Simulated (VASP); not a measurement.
# Shielding tensors and field gradients of HfO2, part 2 of 3

Aim: NMR shielding tensors and field gradients of HfO2. The cell is of the fluorite type, one of the forms listed for this formula. The start is a cell from a database of measured crystal structures.

VASP 6.6.1, plane waves and PAW; the level of theory is named at each step.

So far. Step 2 (Ground state): The cell has a gap of 3.71 eV on this mesh and a pressure of -3.7 GPa, which holds the misfit of the given cell and coordinates with this functional, and any error of cutoff, mesh and data sets. Spin-orbit coupling is left out, which can shift or reorder these edges.

## (3) Another functional

This step: chemical shifts by linear response (GIPAW), LDA; plane waves and PAW (Hf_sv_GW, O) (VASP 6.6.1).

The functional is changed, to see how much the shieldings depend on it.

File INCAR:

```
SYSTEM = HfO2
PREC = Accurate
ENCUT = 560
EDIFF = 1E-09
NELM = 100
ISMEAR = 0
SIGMA = 0.01
LREAL = .FALSE.
ALGO = Normal
GGA = CA
NBANDS = 18
LASPH = .TRUE.
LWAVE = .FALSE.
LCHARG = .FALSE.
KPAR = 2
LCHIMAG = .TRUE.
LEFG = .TRUE.
DQ = 0.001
ICHIBARE = 1
LNMR_SYM_RED = .TRUE.
```

File POSCAR:

```
HfO2
1.0
    0.0000000000      2.5575000000      2.5575000000
    2.5575000000      0.0000000000      2.5575000000
    2.5575000000      2.5575000000      0.0000000000
Hf O
1 2
Direct
    0.0000000000      0.0000000000      0.0000000000
    0.7500000000      0.7500000000      0.7500000000
    0.2500000000      0.2500000000      0.2500000000
```

File KPOINTS:

```
Automatic mesh
0
Gamma
8 8 8
0 0 0
```

The projector-augmented-wave data sets are Hf_sv_GW and O (LDA family, release 64).

The run is started by

```
> mpirun -np 2 vasp_std
```

The log of the run:

```text
[banner, memory and clock lines left out]
running    2 mpi-ranks, on    1 nodes
 distrk:  each k-point on    1 cores,    2 groups
 distr:  one band on    1 cores,    1 groups

 POSCAR found type information on POSCAR HfO
 POSCAR found :  2 types and       3 ions
 LDA part: xc-table for (Slater(with rela. corr.)+CA(PZ))
 , standard interpolation
 POSCAR, INCAR and KPOINTS ok, starting setup
 FFT: planning ... GRIDC
 FFT: planning ... GRID_SOFT
 FFT: planning ... GRID
 WAVECAR not read
 entering main loop
       N       E                     dE             d eps       ncg     rms          rms(c)
DAV:   1     0.150647545138E+03    0.15065E+03   -0.14942E+04  1044   0.140E+03
DAV:   2    -0.359003488402E+02   -0.18655E+03   -0.18247E+03  1390   0.322E+02
DAV:   3    -0.428069012281E+02   -0.69066E+01   -0.68891E+01  1210   0.659E+01
DAV:   4    -0.428343308170E+02   -0.27430E-01   -0.27419E-01  1434   0.479E+00
DAV:   5    -0.428344332805E+02   -0.10246E-03   -0.10246E-03  1252   0.271E-01    0.585E+01
DAV:   6    -0.360274992140E+02    0.68069E+01   -0.26330E+01  1102   0.347E+01    0.536E+01
DAV:   7    -0.357556478395E+02    0.27185E+00   -0.91266E-01  1178   0.767E+00    0.585E+01
DAV:   8    -0.366990291200E+02   -0.94338E+00   -0.92062E-01  1138   0.823E+00    0.156E+02
DAV:   9    -0.356433466305E+02    0.10557E+01   -0.19309E+00  1074   0.121E+01    0.313E+00
DAV:  10    -0.356456642011E+02   -0.23176E-02   -0.25042E-02  1268   0.133E+00    0.921E+00
DAV:  11    -0.356454875374E+02    0.17666E-03   -0.55530E-04  1226   0.203E-01    0.506E+00
DAV:  12    -0.356454757579E+02    0.11780E-04   -0.92767E-05  1254   0.737E-02    0.275E+00
DAV:  13    -0.356454684160E+02    0.73418E-05   -0.22405E-05  1100   0.374E-02    0.846E-01
DAV:  14    -0.356454672709E+02    0.11451E-05   -0.38564E-06  1250   0.135E-02    0.226E-01
DAV:  15    -0.356454672508E+02    0.20137E-07   -0.12707E-07  1208   0.309E-03    0.101E-01
DAV:  16    -0.356454672383E+02    0.12506E-07   -0.26857E-08  1186   0.129E-03    0.378E-02
DAV:  17    -0.356454672365E+02    0.17908E-08   -0.43838E-09  1184   0.552E-04    0.104E-02
DAV:  18    -0.356454672363E+02    0.18508E-09   -0.85393E-10   550   0.242E-04
ion   1
     0.0000000     0.0000000     0.0000000    -0.0000000    -0.0000000    -0.0000000
     0.0000654     0.0000000     0.0000000    -0.0000000    -0.0000000    -0.0000000
     0.0000901     0.0000000     0.0000000    -0.0000000    -0.0000000    -0.0000000
     0.0001241     0.0000000     0.0000000    -0.0000000    -0.0000000    -0.0000000
     0.0001709     0.0000000     0.0000000    -0.0000000    -0.0000000    -0.0000000

     0.0000000     0.0000000     0.0000000    -0.0000000    -0.0000000     0.0000000
     0.0000654     0.0000000     0.0000000    -0.0000000    -0.0000000     0.0000000
     0.0000901     0.0000000     0.0000000    -0.0000000    -0.0000000     0.0000000
     0.0001241     0.0000000     0.0000000    -0.0000000    -0.0000000     0.0000000
     0.0001709     0.0000000     0.0000000    -0.0000000    -0.0000000     0.0000000

ion   2
     0.0000000     0.0000000     0.0000000    -0.0000000     0.0000000    -0.0000000
     0.0000293     0.0000000     0.0000000    -0.0000000     0.0000000    -0.0000000
     0.0000403     0.0000000     0.0000000    -0.0000000     0.0000000    -0.0000000
     0.0000555     0.0000000     0.0000000    -0.0000000     0.0000000    -0.0000000
     0.0000765     0.0000000     0.0000000    -0.0000000     0.0000000    -0.0000000

     0.0000000     0.0000000     0.0000000    -0.0000000     0.0000000    -0.0000000
     0.0000293     0.0000000     0.0000000    -0.0000000     0.0000000    -0.0000000
     0.0000403     0.0000000     0.0000000    -0.0000000     0.0000000    -0.0000000
     0.0000555     0.0000000     0.0000000    -0.0000000     0.0000000    -0.0000000
     0.0000765     0.0000000     0.0000000    -0.0000000     0.0000000    -0.0000000

ion   3
     0.0000000     0.0000000     0.0000000     0.0000000     0.0000000    -0.0000000
     0.0000293     0.0000000     0.0000000     0.0000000     0.0000000    -0.0000000
     0.0000403     0.0000000     0.0000000     0.0000000     0.0000000    -0.0000000
     0.0000555     0.0000000     0.0000000     0.0000000     0.0000000    -0.0000000
     0.0000765     0.0000000     0.0000000     0.0000000     0.0000000    -0.0000000

     0.0000000     0.0000000     0.0000000     0.0000000     0.0000000    -0.0000000
     0.0000293     0.0000000     0.0000000     0.0000000     0.0000000    -0.0000000
     0.0000403     0.0000000     0.0000000     0.0000000     0.0000000    -0.0000000
     0.0000555     0.0000000     0.0000000     0.0000000     0.0000000    -0.0000000
     0.0000765     0.0000000     0.0000000     0.0000000     0.0000000    -0.0000000

   1 F= -.35645467E+02 E0= -.35645467E+02  d E =-.156186E-27
DAV:   1    -0.249645981883E+03   -0.24965E+03    0.00000E+00     0   0.000E+00
DAV:   2    -0.249645981883E+03    0.00000E+00    0.00000E+00     0   0.000E+00
BDIR= 1  IDIR= 2  IQ= -1
DAV:   1    -0.499283905230E+03   -0.49928E+03   -0.23519E-02  1046   0.114E+00
DAV:   2    -0.499284004583E+03   -0.99353E-04   -0.99353E-04  1276   0.238E-01
DAV:   3    -0.499284004921E+03   -0.33768E-06   -0.33765E-06  1246   0.131E-02
DAV:   4    -0.499284004923E+03   -0.27082E-08   -0.26959E-08  1310   0.101E-03
DAV:   5    -0.499284004923E+03   -0.28422E-10   -0.27430E-10  1028   0.904E-05
       N       E                     dE             d eps       ncg     rms
RMM:   1    -0.919714435260E+02   -0.91971E+02   -0.13213E+02  1688   0.543E+01
RMM:   2    -0.955893529497E+02   -0.36179E+01   -0.58663E+00  1972   0.922E+00
RMM:   3    -0.958709465664E+02   -0.28159E+00   -0.41446E-01  1987   0.187E+00
RMM:   4    -0.958884390000E+02   -0.17492E-01   -0.43754E-02  2034   0.482E-01
RMM:   5    -0.958897678616E+02   -0.13289E-02   -0.21292E-03  2013   0.113E-01
RMM:   6    -0.958898579455E+02   -0.90084E-04   -0.27272E-04  1933   0.324E-02
RMM:   7    -0.958898630150E+02   -0.50695E-05   -0.67274E-06  1659   0.641E-03
RMM:   8    -0.958898632510E+02   -0.23608E-06   -0.63918E-07  1569   0.175E-03
RMM:   9    -0.958898632674E+02   -0.16397E-07   -0.27813E-08  1462   0.446E-04
RMM:  10    -0.958898632686E+02   -0.11470E-08   -0.24177E-09  1295   0.148E-04
RMM:  11    -0.958898632687E+02   -0.12064E-09   -0.19810E-10  1083   0.681E-05
BDIR= 1  IDIR= 2  IQ=  0
DAV:   1    -0.499291923351E+03   -0.49929E+03   -0.57843E-11   548   0.602E-05
DAV:   2    -0.499291923351E+03   -0.27910E-10   -0.11919E-11   540   0.178E-05
       N       E                     dE             d eps       ncg     rms
RMM:   1    -0.919664924399E+02   -0.91966E+02   -0.13208E+02  1688   0.543E+01
[...]
N       E                     dE             d eps       ncg     rms
RMM:   1    -0.881493007511E+02   -0.88149E+02   -0.10469E+02  1678   0.521E+01
RMM:   2    -0.916947183267E+02   -0.35454E+01   -0.80365E+00  1980   0.936E+00
RMM:   3    -0.919598392579E+02   -0.26512E+00   -0.36914E-01  2017   0.185E+00
RMM:   4    -0.919730349557E+02   -0.13196E-01   -0.33013E-02  2051   0.478E-01
RMM:   5    -0.919740122209E+02   -0.97727E-03   -0.14307E-03  2062   0.110E-01
RMM:   6    -0.919740706885E+02   -0.58468E-04   -0.16397E-04  1977   0.306E-02
RMM:   7    -0.919740748043E+02   -0.41159E-05   -0.49716E-06  1671   0.643E-03
RMM:   8    -0.919740750225E+02   -0.21820E-06   -0.60536E-07  1627   0.183E-03
RMM:   9    -0.919740750409E+02   -0.18356E-07   -0.22964E-08  1541   0.436E-04
RMM:  10    -0.919740750419E+02   -0.10523E-08   -0.24353E-09  1364   0.143E-04
RMM:  11    -0.919740750421E+02   -0.12402E-09   -0.17114E-10  1082   0.633E-05
BDIR= 3  IDIR= 1  IQ=  0
DAV:   1    -0.499291923351E+03   -0.49929E+03   -0.56729E-11   548   0.602E-05
DAV:   2    -0.499291923351E+03    0.39222E-10   -0.14040E-11   540   0.178E-05
       N       E                     dE             d eps       ncg     rms
RMM:   1    -0.881479181085E+02   -0.88148E+02   -0.10467E+02  1678   0.521E+01
RMM:   2    -0.916832629272E+02   -0.35353E+01   -0.79417E+00  1980   0.936E+00
RMM:   3    -0.919585333541E+02   -0.27527E+00   -0.38884E-01  2014   0.188E+00
RMM:   4    -0.919723517757E+02   -0.13818E-01   -0.33415E-02  2037   0.483E-01
RMM:   5    -0.919733746584E+02   -0.10229E-02   -0.14915E-03  2018   0.113E-01
RMM:   6    -0.919734375697E+02   -0.62911E-04   -0.18219E-04  1930   0.316E-02
RMM:   7    -0.919734418701E+02   -0.43004E-05   -0.52288E-06  1621   0.646E-03
RMM:   8    -0.919734420496E+02   -0.17953E-06   -0.42080E-07  1569   0.174E-03
RMM:   9    -0.919734420684E+02   -0.18715E-07   -0.24222E-08  1490   0.459E-04
RMM:  10    -0.919734420696E+02   -0.12584E-08   -0.30113E-09  1319   0.153E-04
RMM:  11    -0.919734420698E+02   -0.15180E-09   -0.19987E-10  1042   0.652E-05
BDIR= 3  IDIR= 1  IQ=  1
DAV:   1    -0.499282928189E+03   -0.49928E+03   -0.25009E-02  1050   0.114E+00
DAV:   2    -0.499283033965E+03   -0.10578E-03   -0.10578E-03  1206   0.243E-01
DAV:   3    -0.499283034465E+03   -0.49939E-06   -0.49929E-06  1292   0.156E-02
DAV:   4    -0.499283034468E+03   -0.32140E-08   -0.32541E-08  1234   0.111E-03
DAV:   5    -0.499283034468E+03   -0.65029E-10   -0.40642E-10  1084   0.103E-04
       N       E                     dE             d eps       ncg     rms
RMM:   1    -0.881462205609E+02   -0.88146E+02   -0.10464E+02  1675   0.521E+01
RMM:   2    -0.916818112946E+02   -0.35356E+01   -0.79506E+00  1981   0.936E+00
RMM:   3    -0.919573822108E+02   -0.27557E+00   -0.38894E-01  2019   0.188E+00
RMM:   4    -0.919712194664E+02   -0.13837E-01   -0.33511E-02  2053   0.483E-01
RMM:   5    -0.919722471417E+02   -0.10277E-02   -0.15184E-03  2065   0.113E-01
RMM:   6    -0.919723083334E+02   -0.61192E-04   -0.17505E-04  1977   0.312E-02
RMM:   7    -0.919723125783E+02   -0.42449E-05   -0.53310E-06  1671   0.649E-03
RMM:   8    -0.919723127699E+02   -0.19163E-06   -0.48873E-07  1627   0.177E-03
RMM:   9    -0.919723127868E+02   -0.16957E-07   -0.23089E-08  1545   0.439E-04
RMM:  10    -0.919723127879E+02   -0.10878E-08   -0.26250E-09  1368   0.145E-04
RMM:  11    -0.919723127881E+02   -0.12459E-09   -0.16823E-10  1081   0.628E-05
BDIR= 3  IDIR= 2  IQ= -1
DAV:   1    -0.499283905230E+03   -0.49928E+03   -0.23519E-02  1046   0.114E+00
DAV:   2    -0.499284004583E+03   -0.99353E-04   -0.99353E-04  1276   0.238E-01
DAV:   3    -0.499284004921E+03   -0.33771E-06   -0.33765E-06  1246   0.131E-02
DAV:   4    -0.499284004923E+03   -0.26139E-08   -0.26956E-08  1310   0.101E-03
DAV:   5    -0.499284004923E+03   -0.77989E-10   -0.27221E-10  1028   0.904E-05
       N       E                     dE             d eps       ncg     rms
RMM:   1    -0.913445955293E+02   -0.91345E+02   -0.12126E+02  1701   0.530E+01
RMM:   2    -0.951360374065E+02   -0.37914E+01   -0.84590E+00  1962   0.951E+00
RMM:   3    -0.954274231266E+02   -0.29139E+00   -0.41772E-01  1988   0.192E+00
RMM:   4    -0.954432137661E+02   -0.15791E-01   -0.40870E-02  2038   0.510E-01
RMM:   5    -0.954444526187E+02   -0.12389E-02   -0.19790E-03  2029   0.116E-01
RMM:   6    -0.954445217718E+02   -0.69153E-04   -0.19411E-04  1958   0.308E-02
RMM:   7    -0.954445256214E+02   -0.38496E-05   -0.50352E-06  1658   0.620E-03
RMM:   8    -0.954445258090E+02   -0.18757E-06   -0.47591E-07  1602   0.172E-03
RMM:   9    -0.954445258261E+02   -0.17056E-07   -0.24913E-08  1513   0.456E-04
RMM:  10    -0.954445258273E+02   -0.12438E-08   -0.29124E-09  1348   0.152E-04
RMM:  11    -0.954445258274E+02   -0.13128E-09   -0.19503E-10  1056   0.648E-05
BDIR= 3  IDIR= 2  IQ=  0
DAV:   1    -0.499291923351E+03   -0.49929E+03   -0.57194E-11   548   0.602E-05
DAV:   2    -0.499291923351E+03   -0.20975E-10   -0.12415E-11   540   0.178E-05
       N       E                     dE             d eps       ncg     rms
RMM:   1    -0.913424408909E+02   -0.91342E+02   -0.12128E+02  1702   0.531E+01
RMM:   2    -0.951278930645E+02   -0.37855E+01   -0.83949E+00  1961   0.951E+00
RMM:   3    -0.954221135784E+02   -0.29422E+00   -0.41854E-01  1982   0.193E+00
RMM:   4    -0.954378757934E+02   -0.15762E-01   -0.40399E-02  2021   0.512E-01
RMM:   5    -0.954391752390E+02   -0.12994E-02   -0.21123E-03  1993   0.118E-01
RMM:   6    -0.954392523201E+02   -0.77081E-04   -0.21134E-04  1916   0.317E-02
RMM:   7    -0.954392563247E+02   -0.40046E-05   -0.51995E-06  1607   0.622E-03
RMM:   8    -0.954392565119E+02   -0.18721E-06   -0.47858E-07  1562   0.172E-03
RMM:   9    -0.954392565287E+02   -0.16738E-07   -0.23941E-08  1464   0.450E-04
RMM:  10    -0.954392565298E+02   -0.11828E-08   -0.27705E-09  1308   0.150E-04
RMM:  11    -0.954392565300E+02   -0.12957E-09   -0.19402E-10  1017   0.651E-05
BDIR= 3  IDIR= 2  IQ=  1
DAV:   1    -0.499299551040E+03   -0.49930E+03   -0.23494E-02  1046   0.114E+00
DAV:   2    -0.499299650377E+03   -0.99337E-04   -0.99337E-04  1284   0.238E-01
DAV:   3    -0.499299650708E+03   -0.33086E-06   -0.33079E-06  1262   0.129E-02
DAV:   4    -0.499299650710E+03   -0.24990E-08   -0.25531E-08  1294   0.982E-04
DAV:   5    -0.499299650711E+03   -0.12483E-09   -0.26436E-10  1010   0.896E-05
       N       E                     dE             d eps       ncg     rms
RMM:   1    -0.913402261958E+02   -0.91340E+02   -0.12130E+02  1702   0.531E+01
RMM:   2    -0.951235154819E+02   -0.37833E+01   -0.83706E+00  1962   0.951E+00
RMM:   3    -0.954166019283E+02   -0.29309E+00   -0.41698E-01  1987   0.193E+00
RMM:   4    -0.954323032689E+02   -0.15701E-01   -0.40212E-02  2036   0.511E-01
RMM:   5    -0.954335957656E+02   -0.12925E-02   -0.20959E-03  2029   0.118E-01
RMM:   6    -0.954336720785E+02   -0.76313E-04   -0.20951E-04  1959   0.317E-02
RMM:   7    -0.954336761535E+02   -0.40750E-05   -0.52364E-06  1656   0.629E-03
RMM:   8    -0.954336763447E+02   -0.19115E-06   -0.49731E-07  1601   0.175E-03
RMM:   9    -0.954336763615E+02   -0.16866E-07   -0.24090E-08  1503   0.450E-04
RMM:  10    -0.954336763627E+02   -0.11889E-08   -0.27882E-09  1344   0.150E-04
RMM:  11    -0.954336763629E+02   -0.12979E-09   -0.19483E-10  1057   0.650E-05
       N       E                     dE             d eps       ncg     rms
RLQ:   1    -0.847358314991E+00   -0.84736E+00   -0.20047E+00  1680   0.686E+00
RLQ:   2    -0.890738203885E+00   -0.43380E-01   -0.73005E-02  1831   0.949E-01
RLQ:   3    -0.893154970049E+00   -0.24168E-02   -0.50059E-03  1780   0.172E-01
RLQ:   4    -0.893287564757E+00   -0.13259E-03   -0.24019E-04  1829   0.409E-02
RLQ:   5    -0.893296109724E+00   -0.85450E-05   -0.19539E-05  1700   0.100E-02
RLQ:   6    -0.893296723355E+00   -0.61363E-06   -0.12165E-06  1358   0.254E-03
RLQ:   7    -0.893296772793E+00   -0.49438E-07   -0.10160E-07  1300   0.687E-04
RLQ:   8    -0.893296777287E+00   -0.44943E-08   -0.94597E-09  1116   0.209E-04
RLQ:   9    -0.893296777727E+00   -0.43993E-09   -0.88462E-10   901   0.812E-05
```

Run time: 2.2 min. Hardware: 2 MPI ranks of Intel Xeon 6975P-C (Granite Rapids), shared host; peak memory 0.44 GiB.

(Part 2 of 3 ends here.)

[Lines on the potential files, build, host, timing and source positions are cut from VASP's logs without a mark.]

[Logs are printed without paths, hosts, clocks, repeated set-up lines and the standing remarks that a program may print on its own settings, such as how far it seeks lower states.]

[Hosts, paths, dates, database ids (printed as entryN), source tags and the programs' standing remarks are cut or masked in the printed files.]
